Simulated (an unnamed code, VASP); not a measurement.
# Cross-check of PbSe (Clausthalite) between VASP and the unnamed code, part 2 of 2

One calculation is typed for both programs; each brings its own data sets. How far apart do they land? The cell is taken from a series of runs on this material, whose earlier steps may have relaxed, scaled, displaced or heated it; both programs get it as it stands.

VASP 6.6.1 and the unnamed code.

So far: Set-up; VASP: zone-centre phonons, PBE.

In doubt: the program warns that the response may not be converged on this k-mesh, which bears on the force constants and all frequencies.

### 3. The unnamed code: zone-centre phonons, PBE

Level of this step: the unnamed code beside VASP: Kohn-Sham DFT, plane waves, PBE (unnamed code).

The unnamed code runs on its PAW soft_1 files.

The same cell, functional and mesh now go to the unnamed code, which takes its cutoff from its data sets.

The input, input.yaml:

```yaml
crystal:
  lattice:
    - [0.0, 3.1030144815, 3.1710768226]
    - [3.1030144815, 0.0, 3.1710768226]
    - [3.1030144815, 3.1030144815, 0.0]
  atoms:
    - { symbol: Se, position: [0.5, 0.5, 0.5] }
    - { symbol: Pb, position: [0.0, 0.0, 0.0] }
kpoints:
  mp_grid: { grid: [16, 16, 16] }
hamiltonian:
  xc: pbe
  pseudopotentials: { kind: paw, paw: { folder: soft_1 } }
scf:
  occupations: { method: fixed }
output:
  eigenvalues: true
phonons:
  method: dfpt
  dielectric: true
  rigid_motions: translations
```

The run is started by

```bash
$ dft run input.yaml --threads 4 --pin off --max-ram 10240MiB --backend cpu --events-out ev --progress --plain --runs-dir out
```

Numbers of over 12 decimals in the logs are rounded to 6 here.

The program printed:

```text
Engine: dft, x86_64-unknown-linux-gnu
Pseudopotentials: kind: paw
Pseudopotential: Se, paw, valence charge 16, recommended cutoff 420 eV (normal), soft_1/Se.paw
Pseudopotential: Pb, paw, valence charge 14, recommended cutoff 420 eV (normal), soft_1/Pb.paw
Functional definition: PBE
  parameter kappa = 0.804
  parameter beta = 0.066725
  exchange = pbe_x(kappa = kappa, mu = beta*pi^2/3)
  correlation = pbe_c(beta = beta)
Crystal: 2 atoms, lattice volume = 61.067 Å³
Basis set: ecut = 420 eV, 1227 PW (Γ), exchange–correlation on 60×60×60 points (8 copies of the dense FFT grid, shifted against one another)
Bands: 19, of which v1, the nominal top of the filled ones, is band 15 counted from 1 (14 counted from 0)
Symmetry: 16 space group operations
k-points: 1098 of 4096 (irreducible under 2 space group operations, time reversal used)
Non-local potential: Se, projectors of the file, l = 0: 2, l = 1: 2, l = 2: 3, l = 3: 1
Non-local potential: Pb, projectors of the file, l = 0: 2, l = 1: 2, l = 2: 2, l = 3: 1
PAW form: soft (Blöchl's): semilocal exchange-correlation on the pseudo side does not see the compensation charge
PAW one-centre angular grid: Se, 590 points (default); XC on 64 Gauss nodes
PAW one-centre angular grid: Pb, 590 points (default); XC on 64 Gauss nodes
Initial density: superposition of atomic densities (chi_scale 0.1, normalization cell, long waves kept (reshape's long-wave potential 0.00 eV rms))
Initial wavefunctions: pseudopotential atomic-orbital guess
Functional: x = pbe(κ = 0.804, μ = 0.219515), c = pbe(β = 0.066725)
SCF iter   1: F=—  HF=-17379.153064 eV  |F-HF|=—  |Δ(HF+E_count)|=         —  Δρ=2.15e-2  dr2=4.87e-1  ethr=3.10e-3  ⟨swp⟩=5.0  Hψ=86357  notcnv=0  defer=1840
preconditioner: auto → none  [insulator: Δε(μ)=0.674 eV  Ē_g=15.032 eV  n_scr=14 (ndim 8)  ℏωp=21.3 eV  f_vac=0.001  ε∞_Penn≈3.0]
SCF iter   2: F=—  HF=-17379.055352 eV  |F-HF|=—  |Δ(HF+E_count)|=   9.77e-2  Δρ=9.76e-3  dr2=6.34e-2  ethr=1.62e-3  ⟨swp⟩=2.8  Hψ=36145  notcnv=0  defer=2103
SCF iter   3: F=—  HF=-17379.042195 eV  |F-HF|=—  |Δ(HF+E_count)|=   1.32e-2  Δρ=4.52e-3  dr2=1.22e-2  ethr=2.11e-4  ⟨swp⟩=2.8  Hψ=42360  notcnv=0  defer=2130
SCF iter   4: F=—  HF=-17379.043313 eV  |F-HF|=—  |Δ(HF+E_count)|=   1.12e-3  Δρ=1.66e-3  dr2=1.59e-3  ethr=4.06e-5  ⟨swp⟩=2.9  Hψ=38269  notcnv=0  defer=2184
SCF iter   5: F=—  HF=-17379.043530 eV  |F-HF|=—  |Δ(HF+E_count)|=   2.17e-4  Δρ=2.90e-4  dr2=4.86e-5  ethr=5.30e-6  ⟨swp⟩=3.0  Hψ=39417  notcnv=0  defer=2187
SCF iter   6: F=—  HF=-17379.043558 eV  |F-HF|=—  |Δ(HF+E_count)|=   2.86e-5  Δρ=3.52e-5  dr2=7.61e-7  ethr=1.62e-7  ⟨swp⟩=3.0  Hψ=37363  notcnv=0  defer=1565
SCF iter   7: F=—  HF=-17379.043559 eV  |F-HF|=—  |Δ(HF+E_count)|=   3.25e-7  Δρ=4.71e-6  dr2=8.06e-9  ethr=2.54e-9  ⟨swp⟩=2.0  Hψ=37292  notcnv=0
SCF iter   8: F=—  HF=-17379.043559 eV  |F-HF|=—  |Δ(HF+E_count)|=  8.51e-10  Δρ=1.38e-6  dr2=5.64e-10  ethr=2.69e-11  ⟨swp⟩=2.0  Hψ=37332  notcnv=0
SCF iter   9: F=-17379.043559 eV  HF=-17379.043559 eV  |F-HF|=1.09e-11  |Δ(HF+E_count)|=   1.05e-9  Δρ=1.20e-7  dr2=7.27e-12  ethr=1.00e-12  ⟨swp⟩=8.9  Hψ=128643  notcnv=0
SCF 1 converged in 9 iterations: F = -17379.043559 eV  dr2 = 7.27e-12
  greatest PAW one-centre occupation: 1.000 electrons in one spin orbital (limit 2), on the Se atom at site 0 (counted from 0), in its partial waves of l = 2
NSCF: frozen V_eff on 3 k-points
DFPT response loops at Γ: preconditioner auto → none (the input reference at scf.mixing.eps_inf says where Resta's filter doesn't serve); β = 0.50; Broyden in place of MSR1
── the response to a field inside a basis, on 16×16×16 k-points: an SCF that follows is theirs, and a resumed run solves both again ──
Bands: 16, of which v1, the nominal top of the filled ones, is band 15 counted from 1 (14 counted from 0)
k-points: 1088 of 4096 (irreducible under 4 space group operations)
Initial density: handed on by an earlier stage of this run
Initial wavefunctions: pseudopotential atomic-orbital guess (no wavefunctions were taken with the density)
Eigensolver: Dense (1088 Hₖ)
SCF iter   1: F=—  HF=-17379.040309 eV  |F-HF|=—  |Δ(HF+E_count)|=         —  Δρ=1.05e-4  dr2=1.43e-6  ethr=1.00e-1
preconditioner: auto → none  [insulator: Δε(μ)=0.586 eV  Ē_g=13.214 eV  n_scr=14 (ndim 8)  ℏωp=21.3 eV  f_vac=0.030  ε∞_Penn≈3.6]
SCF iter   2: F=—  HF=-17379.040310 eV  |F-HF|=—  |Δ(HF+E_count)|=   8.71e-7  Δρ=5.10e-5  dr2=3.49e-7  ethr=4.78e-9
SCF iter   3: F=-17379.040311 eV  HF=-17379.040311 eV  |F-HF|=1.20e-8  |Δ(HF+E_count)|=   5.06e-7  Δρ=1.07e-5  dr2=2.50e-8  ethr=1.16e-9
SCF 1 converged in 3 iterations: F = -17379.040311 eV  dr2 = 2.50e-8
DFPT response loops at Γ: mixed as the last ones told, above
WARN: field response: ε∞ stands inside a basis, on 16×16×16 points; the force constants stand on the 16×16×16 k-mesh, whose period is 13.81 times the interband length at k = (0.0000, 0.0000, -0.5000), direct gap 0.474 eV, under 14: take them and everything formed from them as unconverged, and compare with a denser kpoints.mp_grid
SCF converged after 9 iterations
Free energy (F): -17379.043559 eV
Harris-Foulkes:  -17379.043559 eV  (|F-HF|=1.09e-11)
Internal energy: -17379.043559 eV  (E = F + TS)
E sigma→0 (E₀):  -17379.043559 eV
Fermi energy:    7.932883 eV
--- Per-component energies (eV) ---
  E_band       = -450.682071
  E_kinetic    = 401.249182
  E_local      = -3820.184896  (includes V_loc(G=0)·N_el)
  E_nonlocal   = -49.214023
  E_hartree    = 1850.002800
  E_xc         = -291.307457
  E_vxc        = -228.573789  (∫ρ·V_xc dr)
  E_paw        = -12520.873808  (= ΣΔE_a)
  E_vpaw       = -453.963710  (= ΣTr[D̂ρ^β])
  E_aug_tail   = -0.000365  (compensation charges beyond the density's cutoff)
  E_ewald      = -2948.714991
  E_smearing   = -0.000000  (= −TS)
  E_closure    = 0.000000  (closes the sum)
  Σ components = -17379.043559   (vs F -17379.043559, Δ=0.00e0)
--- Band table (eV; the first three rows and the last of 1098) ---
  k-point 0: bands = [... 11 lower, 1.5690, 6.3052, 6.3052, 6.4856, 12.2395, 12.6961, 12.6961, 14.5388]
  k-point 1: bands = [... 11 lower, 1.4857, 6.3170, 6.3479, 6.5069, 12.0215, 12.4318, 12.5160, 14.5365]
  k-point 2: bands = [... 11 lower, 1.2544, 6.3519, 6.4262, 6.6036, 11.4629, 11.9139, 12.0802, 14.4323]
  k-point 1097: bands = [... 11 lower, 0.7412, 3.5264, 5.1419, 5.1419, 11.9783, 13.4173, 13.4173, 13.5708]
--- Phonons (Γ-DFPT): 4 representative perturbations + reference, on 1098 of 4096 k-points (Σ response iterations 12) ---
  k mesh reduced under 2 symmetry operations, with k and −k counted as one. Each operation leaves every solved perturbation unchanged. A smaller set is not considered because the run solves the response to a homogeneous field
  ASR residual: 1.859e-4 → 0.000e0 eV/Å²; symmetrization residual: 8.091e-6 eV/Å²
  ASR residual per site (eV/Å²): 1.90e-5 1.86e-4
  Γ frequencies (cm⁻¹): -35.77 0.00 0.00 0.00 32.51 32.51
  ε∞ (high-frequency dielectric tensor):
       20.033023    -0.000000     0.000000
       -0.000000    20.033023    -0.000000
        0.000000    -0.000000    18.683531
  softest optical mode at Γ: -35.77 cm⁻¹; the repairs (sum rule, projections) moved no ω² at Γ by more than (0.64 cm⁻¹)²
  Born effective charges Z* (e; rows j = field, columns β = displacement):
    site 0:
        -4.93837   -0.00000   -0.00000
         0.00000   -4.93837    0.00000
        -0.00000    0.00000   -4.54844
    site 1:
         4.93837    0.00000    0.00000
        -0.00000    4.93837   -0.00000
         0.00000   -0.00000    4.54844
  Z* charge neutrality: 3.947e-3 e pre-enforcement
  solved inside a basis spanned on kpoints, on 16×16×16 k-points, its susceptibility summed on 20×20×20: ε∞ is read to err by 8.0e-2, Z* by 3.1e-2 e (field_mesh: kpoints solves on kpoints); Z* is corrected for what the basis lacks
  optical modes at Γ without the LO–TO term, one row a degenerate level:
      ω (cm⁻¹)  modes    IR ((D/Å)²/amu)
        -35.77      1             8.3475
         32.51      2            19.6801
  optical modes at Γ + LO–TO along q̂ = [1.0000, 0.0000, 0.0000]:
      ω (cm⁻¹)  modes    IR ((D/Å)²/amu)
        -35.77      1             8.3475
         32.51      1             9.8401
        134.95      1             9.8401
  optical modes at Γ + LO–TO along q̂ = [0.0000, 1.0000, 0.0000]:
      ω (cm⁻¹)  modes    IR ((D/Å)²/amu)
        -35.77      1             8.3475
         32.51      1             9.8401
        134.95      1             9.8401
  optical modes at Γ + LO–TO along q̂ = [0.0000, 0.0000, 1.0000]:
      ω (cm⁻¹)  modes    IR ((D/Å)²/amu)
         32.51      2            19.6801
        119.69      1             8.3475
```

Elapsed: 12 min, on 4 threads of AMD EPYC (Zen 3), shared host; peak memory 4.8 GiB.

In the SCF lines HF is the Harris–Foulkes energy and dr2 the Hartree energy of the density residual, in eV; the loop may stop once dr2 is under the threshold and the program's other checks hold. Hψ counts applications of the Hamiltonian.

### 4. Side by side

Known differences besides the potentials themselves: fixed occupations in the unnamed code, narrow Gaussian smearing in VASP; VASP's response is taken on the typed mesh, the unnamed code refines its own for the field response alone; the data sets hold 30 valence electrons in the unnamed code (on its PAW soft_1 files) and 20 in VASP; the cutoff is 420 eV in the unnamed code and 500 eV in VASP. Total energies have different zeros and are not compared.

The two programs side by side:

| quantity | unnamed code | VASP | difference |
| --- | --- | --- | --- |
| ε∞ xx | 20.03 | 20.15 | -0.60 % |
| ε∞ yy | 20.03 | 20.15 | -0.60 % |
| ε∞ zz | 18.68 | 18.78 | -0.52 % |
| Born charge of Se1 (mean of the diagonal) (e) | -4.81 | -4.80 | -0.01 |
| Born charge of Pb2 (mean of the diagonal) (e) | 4.81 | 4.80 | +0.01 |
| optical mode 1 (imaginary, printed as negative) (cm⁻¹) | -35.8 | -35.1 | -0.6 |
| optical mode 2 to 3 (cm⁻¹) | 32.5 | 33.6 | -1.0 |

Modes are paired by rising frequency, not by their patterns, so a pair may set unlike modes beside each other; they are those without the splitting of longitudinal modes.

### 5. Outcome

```yaml
r_m_s_difference_of_the_optical_zone_centre_modes_each_program_s_sorted_by_frequency_zone_centre_phonons_pbe: 0.93 cm⁻¹
difference_in_eps_infinity_xx_zone_centre_phonons_pbe: -0.6 %
```

In words: The r.m.s. difference of the optical zone-centre modes, each program's sorted by frequency is 0.93 cm⁻¹ (zone-centre phonons, PBE). The data sets hold unlike numbers of valence electrons (30 in the unnamed code and 20 in VASP), so part of the differences may come from the potentials. Among the rows given in per cent, the largest difference of the zone-centre phonons, PBE pair is in ε∞ xx, -0.6 %. How closely two codes agree says nothing of how well the functional describes the real material.

[Lines on the potential files, build, host, timing and source positions are cut from VASP's logs without a mark.]

[Logs are printed without paths, hosts, clocks, repeated set-up lines and the standing remarks that a program may print on its own settings, such as how far it seeks lower states.]

[Hosts, paths, dates, database ids (printed as entryN), source tags and the programs' standing remarks are cut or masked in the printed files.]

[VASP runs that did not converge can be left out without a line of their own.]
